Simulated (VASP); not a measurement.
Wanted: the native input for a VASP 6.6.1 run.

```yaml
Task: single point
Functional: PBEsol
Potentials_or_basis: VASP PAW PBE potentials, release 64 (Ta_pv, W_sv)
Cutoff: 520 eV
k_mesh: 6 × 6 × 6
Occupations: gaussian, width 0.05 eV
Spin: no spin polarisation
Dipole_correction: no
Further_INCAR_settings: ALGO = Normal; EDIFF = 1e-06; NBANDS = 32
```

The structure of Ta3W lies in POSCAR:

```
Ta3W
1.0
    4.5887982507      0.0000000000      0.0000000000
    2.2943991254      3.9740158580      0.0000000000
    2.2943991254      1.3246719527      3.7467380823
Ta W
3 1
Direct
    0.2500000000      0.2500000000      0.2500000000
    0.7500000000      0.7500000000      0.7500000000
    0.5000000000      0.5000000000      0.5000000000
    0.0000000000      0.0000000000      0.0000000000
```

The cell comes from a database or a generator and needn't be the stable form of this composition.

One way to write it, as run:

INCAR

```
SYSTEM = Ta3W
PREC = Accurate
ENCUT = 520
EDIFF = 1E-6
ISMEAR = 0
SIGMA = 0.05
LREAL = .False.
LASPH = .True.
NELM = 80
ALGO = Normal
ISIF = 2
LWAVE = .False.
LCHARG = .True.
GGA = PS
LELF = .True.
LVHAR = .True.
NBANDS = 32
```

KPOINTS

```
regular mesh
0
Gamma
  6 6 6
  0 0 0
```

Potentials or basis: VASP PAW PBE potentials, release 64 (Ta_pv, W_sv).

Launch:

```sh
$ cat potpaw_PBE.64/Ta_pv/POTCAR potpaw_PBE.64/W_sv/POTCAR > POTCAR
$ mpirun -np 1 vasp_std > vasp.out
```

It gave:

```json
{
 "Pressure": "0.3 GPa",
 "Band gap on the k mesh": "none (metal or under the smearing width)"
}
```

Caveat: the PAW data sets were made with another functional, which shifts forces and pressure a little.

It took 20 s on 1 thread of Intel(R) Xeon(R) 6975P-C (Granite Rapids), with other jobs on the host, peak memory 0.2 GiB.
